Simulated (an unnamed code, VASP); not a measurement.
# Cross-check of TaRu between VASP and the unnamed code

One calculation is typed for both programs; each brings its own data sets. How far apart do they land? The cell is taken from a series of runs on this material, whose earlier steps may have relaxed, scaled, displaced or heated it; both programs get it as it stands.

Program: the unnamed code. Level of theory: plane waves, with VASP 6.6.1 beside it; PBEsol. Results are calculated unless marked as measured.

### Step 1. Starting point

It takes space group R-3m (No. 166, trigonal). Conventional cell: a = 4.440 Å, b = 4.440 Å, c = 21.750 Å, α = 90.00°, β = 90.00°, γ = 120.00°. Ta has 8 Ru at 2.70 to 2.74 Å nearest. Nearest to Ta lie 8 Ru at 2.73 to 2.76 Å. Nearest to Ta lie 8 Ru at 2.68 to 2.71 Å. Nearest to Ru lie 8 Ta at 2.68 to 2.73 Å. Nearest to Ru lie 8 Ta at 2.70 to 2.76 Å. Farther neighbours are not listed.

Coordinates:

```
Ta Ru
1.0
    -3.13941    0.00000    3.13941
    -3.13941    3.13941    0.00000
    -6.27881   -3.13941   -3.13941
Ta Ru
4 4
Direct
  0.87619 0.87619 0.37144
  0.62500 0.62500 0.12500
  0.37381 0.37381 0.87856
  0.12500 0.12500 0.62500
  0.24816 0.24816 0.25552
  0.00184 0.00184 0.99448
  0.75184 0.75184 0.74448
  0.49816 0.49816 0.50552
```

### Step 2. VASP: single point, PBEsol, pair 1

With cell and atoms fixed, the geometry can't cause a difference; cores, projectors, grids and the points listed under the comparison can.

Lines of VASP's logs that name or quote its potential files are left out.

Contents of INCAR:

```
SYSTEM = TaRu
PREC = Accurate
ENCUT = 500
EDIFF = 1E-06
NELM = 120
ISMEAR = 1
SIGMA = 0.2
LREAL = .FALSE.
ALGO = Normal
GGA = PS
NBANDS = 62
LASPH = .TRUE.
LORBIT = 11
LWAVE = .FALSE.
LCHARG = .FALSE.
ISIF = 2
GGA_COMPAT = .FALSE.
KPAR = 2
```

Contents of POSCAR:

```
TaRu
1.0
   -3.1394054961      0.0000000000      3.1394054961
   -3.1394054961      3.1394054961      0.0000000000
   -6.2788109923     -3.1394054961     -3.1394054961
Ta Ru
4 4
Direct
    0.8761874247      0.8761874247      0.3714377261
    0.6250000001      0.6250000001      0.1249999998
    0.3738125755      0.3738125755      0.8785622735
    0.1250000001      0.1250000001      0.6249999998
    0.2481609568      0.2481609568      0.2555171297
    0.0018390434      0.0018390434      0.9944828699
    0.7518390434      0.7518390434      0.7444828699
    0.4981609568      0.4981609568      0.5055171297
```

Contents of KPOINTS:

```
Automatic mesh
0
Gamma
10 10 10
0 0 0
```

Potentials, in the order of the species: Ta_pv and Ru_pv (PBE family, release 64).

On the command line:

```console
$ mpirun -np 2 vasp_std
```

Numbers of over 12 decimals in the logs are rounded to 6 here.

What it wrote:

```text
[banner, memory and clock lines left out]
running    2 mpi-ranks, on    1 nodes
 distrk:  each k-point on    1 cores,    2 groups
 distr:  one band on    1 cores,    1 groups

 POSCAR found type information on POSCAR TaRu
 POSCAR found :  2 types and       8 ions
|                                                                             |
|               ----> ADVICE to this user running VASP <----                  |
|                                                                             |
|     You enforced a specific xc type in the INCAR file but a different       |
|     [... a line on the potential file left out ...]
|     I HOPE YOU KNOW WHAT YOU ARE DOING!                                     |
|                                                                             |

 LDA part: xc-table for (Slater+PW92), standard interpolation
 POSCAR, INCAR and KPOINTS ok, starting setup
 FFT: planning ... GRIDC
 FFT: planning ... GRID_SOFT
 FFT: planning ... GRID
 WAVECAR not read
 entering main loop
       N       E                     dE             d eps       ncg     rms          rms(c)
DAV:   1     0.118714064803E+04    0.11871E+04   -0.55745E+04 14384   0.170E+03
DAV:   2    -0.396380110067E+02   -0.12268E+04   -0.11947E+04 14900   0.545E+02
DAV:   3    -0.963408585116E+02   -0.56703E+02   -0.54634E+02 17348   0.110E+02
DAV:   4    -0.979436456867E+02   -0.16028E+01   -0.15695E+01 16976   0.161E+01
DAV:   5    -0.979883292740E+02   -0.44684E-01   -0.44581E-01 17734   0.245E+00    0.394E+01
DAV:   6    -0.942366022498E+02    0.37517E+01   -0.98990E+00 14982   0.165E+01    0.158E+01
DAV:   7    -0.949134169904E+02   -0.67681E+00   -0.15933E+01 17258   0.145E+01    0.130E+01
DAV:   8    -0.929631583797E+02    0.19503E+01   -0.79982E+00 16640   0.119E+01    0.165E+00
DAV:   9    -0.929514560647E+02    0.11702E-01   -0.22822E-01 16052   0.255E+00    0.841E-01
DAV:  10    -0.929475509215E+02    0.39051E-02   -0.68864E-02 18704   0.161E+00    0.563E-01
DAV:  11    -0.929448071744E+02    0.27437E-02   -0.15555E-02 18658   0.775E-01    0.221E-01
DAV:  12    -0.929446772263E+02    0.12995E-03   -0.10394E-03 17870   0.226E-01    0.123E-01
DAV:  13    -0.929446410414E+02    0.36185E-04   -0.28435E-04 17980   0.833E-02    0.435E-02
DAV:  14    -0.929446252134E+02    0.15828E-04   -0.81250E-05 16174   0.396E-02    0.617E-03
DAV:  15    -0.929446246651E+02    0.54834E-06   -0.40544E-06 13048   0.101E-02
   1 F= -.92944625E+02 E0= -.92938573E+02  d E =-.181539E-01
```

OUTCAR, selected parts (step 2):

```text
ion  position               nearest neighbor table
   1  0.876  0.876  0.371-   5 2.70   5 2.70   5 2.70   7 2.70   6 2.73   8 2.74   8 2.74   8 2.74
                             2 3.12   2 3.12   2 3.12   4 3.15   4 3.15   4 3.15
   2  0.625  0.625  0.125-   6 2.73   5 2.73   5 2.73   5 2.73   6 2.73   6 2.73   8 2.76   7 2.76
                             3 3.12   3 3.12   1 3.12   1 3.12   1 3.12   3 3.12
   3  0.374  0.374  0.879-   6 2.70   6 2.70   6 2.70   8 2.70   5 2.73   7 2.74   7 2.74   7 2.74
                             2 3.12   2 3.12   2 3.12   4 3.15   4 3.15   4 3.15
   4  0.125  0.125  0.625-   5 2.68   6 2.68   8 2.71   7 2.71   7 2.71   7 2.71   8 2.71   8 2.71
                             1 3.15   3 3.15   1 3.15   1 3.15   3 3.15   3 3.15
   5  0.248  0.248  0.256-   4 2.68   1 2.70   1 2.70   1 2.70   2 2.73   2 2.73   2 2.73   3 2.73
                             8 3.14   8 3.14   8 3.14   6 3.19   6 3.19   6 3.19
   6  0.002  0.002  0.994-   4 2.68   3 2.70   3 2.70   3 2.70   2 2.73   2 2.73   2 2.73   1 2.73
                             7 3.14   7 3.14   7 3.14   5 3.19   5 3.19   5 3.19
   7  0.752  0.752  0.744-   1 2.70   4 2.71   4 2.71   4 2.71   3 2.74   3 2.74   3 2.74   2 2.76
                             8 3.09   8 3.09   8 3.09   6 3.14   6 3.14   6 3.14
   8  0.498  0.498  0.506-   3 2.70   4 2.71   4 2.71   4 2.71   1 2.74   1 2.74   1 2.74   2 2.76
                             7 3.09   7 3.09   7 3.09   5 3.14   5 3.14   5 3.14

  LATTYP: Found a trigonal (rhomboedric) cell.
 ALAT       =     7.6899415612
 COS(alpha) =     0.8333333333

 Subroutine GETGRP returns: Found 12 space group operations
 (whereof  6 operations were pure point group operations)

The static configuration has the point symmetry C_3v.
 The point group associated with its full space group is D_3d.

 Found    116 irreducible k-points:

   k-points           NKPTS =    116   k-points in BZ     NKDIM =    116   number of bands    NBANDS=     62

   dimension x,y,z NGX =    32 NGY =   32 NGZ =   56
   dimension x,y,z NGXF=    64 NGYF=   64 NGZF=  112

   ENCUT  =  500.0 eV  36.75 Ry    6.06 a.u.   8.09  8.09 14.02*2*pi/ulx,y,z

   NELECT =     100.0000    total number of electrons

 k-points in reciprocal lattice and weights: Automatic mesh
   0.00000000  0.00000000  0.00000000       0.001
   0.10000000  0.00000000  0.00000000       0.006
   0.20000000  0.00000000  0.00000000       0.006
   0.30000000  0.00000000  0.00000000       0.006
   0.40000000  0.00000000  0.00000000       0.006
   0.50000000  0.00000000  0.00000000       0.003
   0.10000000  0.10000000 -0.00000000       0.006
   0.20000000  0.10000000 -0.00000000       0.012
   0.30000000  0.10000000 -0.00000000       0.012
[...]
-0.10000000 -0.10000000  0.40000000       0.006
   0.00000000  0.00000000  0.50000000       0.001

 average (electrostatic) potential at core
       1 -33.4032       2 -33.3675       3 -33.4032       4 -33.4463       5 -70.3557
       6 -70.3557       7 -70.3562       8 -70.3562

 E-fermi :   9.7199

 k-point     1 :       0.0000    0.0000    0.0000
  band No.  band energies     occupation
    ...
     46       7.2601      2.00000
     47       7.2601      2.00000
     48       7.2641      2.00000
     49       9.4312      2.06019
     50       9.4312      2.06019
     51      10.6819     -0.00000
     52      10.6819     -0.00000
     53      10.7291     -0.00000
     54      10.7291     -0.00000
     55      10.7859     -0.00000
    ...

 k-point     2 :       0.1000    0.0000    0.0000
  band No.  band energies     occupation
    ...
     46       7.2226      2.00000
     47       7.2338      2.00000
     48       7.3537      2.00000
     49       9.4485      2.06644
     50       9.5429      2.01741
     51      10.4714     -0.00000
     52      10.4835     -0.00000
     53      10.5812     -0.00000
     54      10.6933     -0.00000
     55      10.7554     -0.00000
    ...

 k-point     3 :       0.2000    0.0000    0.0000
  band No.  band energies     occupation
    ...
     46       7.2020      2.00000
     47       7.2509      2.00000
     48       7.6020      2.00000
     49       9.5278      2.04105
     50       9.7011      1.15830
     51       9.9874     -0.06757
     52      10.1115     -0.01825
     53      10.1543     -0.00882
     54      10.3896     -0.00002
     55      10.4428     -0.00000
    ...

  Total        0.2360049      0.2360049      0.2360049      0.1589551      0.1589551      0.1589551
  in kB        3.0551271      3.0551271      3.0551271      2.0577042      2.0577042      2.0577042
  external PRESSURE =       3.0551271 kB  Pullay stress =       0.0000000 kB

  energy-cutoff  :      500.00
  volume of cell :      123.77
      direct lattice vectors                 reciprocal lattice vectors
    -3.139405496  0.000000000  3.139405496    -0.079632911 -0.079632911  0.238898734
    -3.139405496  3.139405496  0.000000000    -0.079632911  0.238898734 -0.079632911
    -6.278810992 -3.139405496 -3.139405496    -0.079632911 -0.079632911 -0.079632911

 POSITION                                       TOTAL-FORCE (eV/Angst)
 -----------------------------------------------------------------------------------
     -7.83360      1.58461      1.58461         0.182214      0.182214      0.182214
     -4.70911      1.56970      1.56970         0.000000     -0.000000      0.000000
     -7.86342     -1.58461     -1.58461        -0.182214     -0.182214     -0.182214
     -4.70911     -1.56970     -1.56970         0.000000     -0.000000      0.000000
     -3.16250     -0.02309     -0.02309        -0.197091     -0.197091     -0.197091
     -6.25572     -3.11631     -3.11631         0.197091      0.197091      0.197091
     -9.39512      0.02309      0.02309         0.073125      0.073125      0.073125
     -6.30191     -0.02309     -0.02309        -0.073125     -0.073125     -0.073125
 -----------------------------------------------------------------------------------
    total drift:                                0.000000     -0.000000     -0.000000

  FREE ENERGIE OF THE ION-ELECTRON SYSTEM (eV)
  ---------------------------------------------------
  free  energy   TOTEN  =       -92.9446246651 eV

  energy  without entropy=      -92.9264707319  energy(sigma->0) =      -92.93857335

 total charge
# of ion       s       p       d       tot
------------------------------------------
    1        0.383   6.221   2.275   8.880
    2        0.378   6.213   2.274   8.866
    3        0.383   6.221   2.275   8.880
    4        0.389   6.230   2.275   8.895
    5        0.412   6.280   6.094  12.786
    6        0.412   6.280   6.094  12.786
    7        0.395   6.286   6.085  12.766
    8        0.395   6.286   6.085  12.766
--------------------------------------------------
tot          3.149  50.017  33.458  86.624

[... 3 further parts left out ...]
```

The run ends at a pressure of 0.31 GPa, with forces up to 0.34 eV/Å.

### Step 3. The unnamed code: single point, PBEsol, pair 1

The unnamed code runs on its PAW soft_1 files.

The same cell, functional, mesh and smearing now go to the unnamed code, which takes its cutoff from its data sets.

Contents of input.yaml:

```yaml
crystal:
  lattice:
    - [-3.1394054961, 0.0, 3.1394054961]
    - [-3.1394054961, 3.1394054961, 0.0]
    - [-6.2788109923, -3.1394054961, -3.1394054961]
  atoms:
    - { symbol: Ta, position: [0.8761874246, 0.8761874246, 0.3714377263] }
    - { symbol: Ta, position: [0.625, 0.625, 0.125] }
    - { symbol: Ta, position: [0.3738125754, 0.3738125754, 0.8785622737] }
    - { symbol: Ta, position: [0.125, 0.125, 0.625] }
    - { symbol: Ru, position: [0.2481609567, 0.2481609567, 0.2555171299] }
    - { symbol: Ru, position: [0.0018390433, 0.0018390433, 0.9944828701] }
    - { symbol: Ru, position: [0.7518390433, 0.7518390433, 0.7444828701] }
    - { symbol: Ru, position: [0.4981609567, 0.4981609567, 0.5055171299] }
kpoints:
  mp_grid: { grid: [10, 10, 10] }
hamiltonian:
  xc: pbesol
  pseudopotentials: { kind: paw, paw: { folder: soft_1 }, xc_functional: pbe }
scf:
  occupations: { method: methfessel_paxton, width: 0.2 }
output:
  forces: true
  stress: true
  eigenvalues: true
```

On the command line:

```console
$ dft run input.yaml --threads 4 --pin off --max-ram 10240MiB --backend cpu --events-out ev --progress --plain --runs-dir out
```

What it wrote:

```text
Engine: dft, x86_64-unknown-linux-gnu
Pseudopotentials: kind: paw
Pseudopotential: Ta, paw, valence charge 13, recommended cutoff 420 eV (normal), soft_1/Ta.paw
Pseudopotential: Ru, paw, valence charge 16, recommended cutoff 420 eV (normal), soft_1/Ru.paw
Functional definition: PBEsol
  exchange = pbesol_x
  correlation = pbesol_c
Crystal: 8 atoms, lattice volume = 123.766 Å³
Basis set: ecut = 420 eV, 2437 PW (Γ), exchange–correlation on 60×60×108 points (8 copies of the dense FFT grid, shifted against one another)
Bands: 70, of which v1, the nominal top of the filled ones, is band 58 counted from 1 (57 counted from 0)
Symmetry: 12 space group operations
Space group: R-3m (ITA 166), of the structure as read, at distance tolerance 5.0e-5 Å
k-points: 116 of 1000
Non-local potential: Ta, projectors of the file, l = 0: 3, l = 1: 2, l = 2: 2, l = 3: 1
Non-local potential: Ru, projectors of the file, l = 0: 3, l = 1: 2, l = 2: 2, l = 3: 1
PAW form: soft (Blöchl's): semilocal exchange-correlation on the pseudo side does not see the compensation charge
PAW frozen core: Ta, regenerated for the run's functional, and the local potential with it (the file was generated under x = pbe(κ = 0.804, μ = 0.219515), c = pbe(β = 0.066725))
PAW frozen core: Ru, regenerated for the run's functional, and the local potential with it (the file was generated under x = pbe(κ = 0.804, μ = 0.219515), c = pbe(β = 0.066725))
PAW one-centre angular grid: Ta, 590 points (default); XC on 64 Gauss nodes
PAW one-centre angular grid: Ru, 590 points (default); XC on 64 Gauss nodes
Initial density: superposition of atomic densities (chi_scale 0.1, normalization cell, long waves kept (reshape's long-wave potential 0.01 eV rms))
Initial wavefunctions: pseudopotential atomic-orbital guess
Functional: x = pbesol(κ = 0.804, μ = 0.123457), c = pbesol(β = 0.046)
SCF iter   1: F=—  HF=-62514.748233 eV  |F-HF|=—  |Δ(HF+E_count)|=         —  Δρ=2.46e-1  dr2=1.22e2  ethr=3.10e-3  ⟨swp⟩=4.5  Hψ=24880  notcnv=0
preconditioner: auto → Kerker (q_TF=auto, 2.699 Å⁻¹)  [metal: Δε(μ)=0.006 eV  Ē_g=5.051 eV  σ=0.200 eV  W_gap=0.03  n_scr=36 (ndim 8)  ℏωp=24.1 eV  f_vac=0.000  D(μ)=6.78/eV (n_scr^D=60)]
SCF iter   2: F=—  HF=-62500.822277 eV  |F-HF|=—  |Δ(HF+E_count)|=    1.39e1  S|Δr|=    0.00e0  Δρ=1.10e-1  dr2=2.48e1  ethr=3.10e-3  ⟨swp⟩=3.0  Hψ=17973  notcnv=0  defer=242
SCF iter   3: F=—  HF=-62498.031729 eV  |F-HF|=—  |Δ(HF+E_count)|=    2.79e0  S|Δr|=    0.00e0  Δρ=2.78e-2  dr2=9.41e-1  ethr=3.10e-3  ⟨swp⟩=2.9  Hψ=14381  notcnv=0  defer=177
SCF iter   4: F=—  HF=-62497.956411 eV  |F-HF|=—  |Δ(HF+E_count)|=   7.53e-2  S|Δr|=    0.00e0  Δρ=1.27e-2  dr2=2.63e-1  ethr=8.11e-4  ⟨swp⟩=2.3  Hψ=15629  notcnv=0  defer=119
SCF iter   5: F=—  HF=-62497.930520 eV  |F-HF|=—  |Δ(HF+E_count)|=   2.59e-2  S|Δr|=    0.00e0  Δρ=5.07e-3  dr2=4.16e-2  ethr=2.27e-4  ⟨swp⟩=1.0  Hψ=8223  notcnv=0  defer=119
SCF iter   6: F=—  HF=-62497.925895 eV  |F-HF|=—  |Δ(HF+E_count)|=   4.62e-3  S|Δr|=    0.00e0  Δρ=8.58e-4  dr2=1.10e-3  ethr=3.58e-5  ⟨swp⟩=2.0  Hψ=9119  notcnv=0  defer=119
SCF iter   7: F=—  HF=-62497.925795 eV  |F-HF|=—  |Δ(HF+E_count)|=   1.00e-4  S|Δr|=    0.00e0  Δρ=1.15e-4  dr2=1.93e-5  ethr=9.47e-7  ⟨swp⟩=2.0  Hψ=10156  notcnv=0  defer=119
SCF iter   8: F=—  HF=-62497.925794 eV  |F-HF|=—  |Δ(HF+E_count)|=   5.06e-7  S|Δr|=    0.00e0  Δρ=6.90e-6  dr2=6.09e-8  ethr=8.62e-11  ⟨swp⟩=9.4  Hψ=39069  notcnv=0
SCF iter   9: F=-62497.925794 eV  HF=-62497.925794 eV  |F-HF|=1.54e-8  |Δ(HF+E_count)|=   8.73e-9  S|Δr|=    0.00e0  Δρ=3.31e-6  dr2=1.80e-8  ethr=5.25e-11  ⟨swp⟩=2.0  Hψ=24040  notcnv=0
SCF 1 converged in 9 iterations: F = -62497.925794 eV  dr2 = 1.80e-8
  greatest PAW one-centre occupation: 1.000 electrons in one spin orbital (limit 2), on the Ru atom at site 5 (counted from 0), in its partial waves of l = 0
SCF converged after 9 iterations
Stability not checked: this state was not tested for a lower state beside it, because cold or Methfessel-Paxton smearing, or corrected tetrahedra, fill the levels in a way that the test cannot read (fill_not_monotonic; see scf.lower_state_search)
Free energy (F): -62497.925794 eV
Harris-Foulkes:  -62497.925794 eV  (|F-HF|=1.54e-8)
Internal energy: -62497.907650 eV  (E = F + TS)
E sigma→0 (E₀):  -62497.921258 eV
Entropy (-TS):   -0.018144 eV (-2.268 meV/atom)
Fermi energy:    21.888796 eV
Step filling:    the computed levels leave a gap of 0.0005 eV = 0.0 smearing widths at the electron count; against every level under it full and every level over it empty, smearing changes F+E_penalty+E_count by -10.315 meV and its σ→0 estimate by -5.779 meV
--- Per-component energies (eV) ---
  E_band       = -662.499967
  E_kinetic    = 3414.838411
  E_local      = -7624.209275  (includes V_loc(G=0)·N_el)
  E_nonlocal   = 1630.219392
  E_hartree    = 2641.080385
  E_xc         = -1953.249316
  E_vxc        = -1794.036804  (∫ρ·V_xc dr)
  E_paw        = -46488.426174  (= ΣΔE_a)
  E_vpaw       = -1571.467251  (= ΣTr[D̂ρ^β])
  E_aug_tail   = 0.002891  (compensation charges beyond the density's cutoff)
  E_ewald      = -14120.032003
  E_core_change = 1.868038  (= ΣΔE_core)
  E_smearing   = -0.018144  (= −TS)
  E_closure    = 0.000000  (closes the sum)
  Σ components = -62497.925794   (vs F -62497.925794, Δ=0.00e0)
--- Forces (eV/Å), atoms counted from 1 ---
  atom   1  Ta     0.18052424     0.18052424     0.18052424
  atom   2  Ta    -0.00000000     0.00000000     0.00000000
  atom   3  Ta    -0.18052424    -0.18052424    -0.18052424
  atom   4  Ta    -0.00000000     0.00000000    -0.00000000
  atom   5  Ru    -0.19790302    -0.19790302    -0.19790302
  atom   6  Ru     0.19790302     0.19790302     0.19790302
  atom   7  Ru     0.07367943     0.07367943     0.07367943
  atom   8  Ru    -0.07367943    -0.07367943    -0.07367943
  max |Σ_I F_I| component: 6.94e-17 eV/Å
--- Stress (GPa, compression-positive) ---
        0.101253       0.203093       0.203093
        0.203093       0.101253       0.203093
        0.203093       0.203093       0.101253
  P = ⅓ Tr σ = 0.1013 GPa (1.013 kbar)
--- Band table (eV; the first three rows and the last of 116) ---
  k-point 0: bands = [... 54 lower, 19.4255, 19.4296, 21.5996, 21.5996, 22.8526, 22.8526, 22.9003, 22.9003, ... 8 higher]
  k-point 1: bands = [... 54 lower, 19.4114, 19.4649, 21.6198, 21.6198, 22.7945, 22.7945, 22.8676, 22.8676, ... 8 higher]
  k-point 2: bands = [... 54 lower, 19.3683, 19.5687, 21.6797, 21.6797, 22.6493, 22.6493, 22.7963, 22.7963, ... 8 higher]
  k-point 115: bands = [... 54 lower, 19.8714, 19.9021, 21.4747, 21.6096, 21.8694, 21.9985, 22.1828, 22.2042, ... 8 higher]
```

Elapsed: 12 s, on 4 threads of Intel Xeon Platinum 8488C (Sapphire Rapids), shared host; peak memory 1 GiB.

The column dr2 measures how far the density is from self-consistency, as an energy; F and HF (Harris–Foulkes) agree once it is small.

The run ends at a pressure of 0.10 GPa, with forces up to 0.34 eV/Å.

### Step 4. Differences

Known differences besides the potentials themselves: the data sets hold 116 valence electrons in the unnamed code (on its PAW soft_1 files) and 100 in VASP; the cutoff is 420 eV in the unnamed code and 500 eV in VASP; the unnamed code makes its cores anew for this functional, VASP keeps those of its PBE data sets. Total energies have different zeros and are not compared.

Both answers:

```csv
quantity,unnamed code,VASP,difference
pressure (GPa),0.10,0.31,-0.20
```

Forces (eV/Å; atoms numbered as in POSCAR):

```
atom         unnamed x, y, z            VASP x, y, z
 Ta1     0.181, 0.181, 0.181     0.182, 0.182, 0.182
 Ta2     0.000, 0.000, 0.000     0.000, 0.000, 0.000
 Ta3  -0.181, -0.181, -0.181  -0.182, -0.182, -0.182
 Ta4     0.000, 0.000, 0.000     0.000, 0.000, 0.000
 Ru5  -0.198, -0.198, -0.198  -0.197, -0.197, -0.197
 Ru6     0.198, 0.198, 0.198     0.197, 0.197, 0.197
 Ru7     0.074, 0.074, 0.074     0.073, 0.073, 0.073
 Ru8  -0.074, -0.074, -0.074  -0.073, -0.073, -0.073
```

The forces differ by 1.0 meV/Å r.m.s., which is 0.7 % of the r.m.s. force of 0.139 eV/Å (both taken over all components).

(Continued in part 2 of 2.)

[Lines on the potential files, build, host, timing and source positions are cut from VASP's logs without a mark.]

[Logs are printed without paths, hosts, clocks, repeated set-up lines and the standing remarks that a program may print on its own settings, such as how far it seeks lower states.]

[Hosts, paths, dates, database ids (printed as entryN), source tags and the programs' standing remarks are cut or masked in the printed files.]

[VASP runs that did not converge can be left out without a line of their own.]
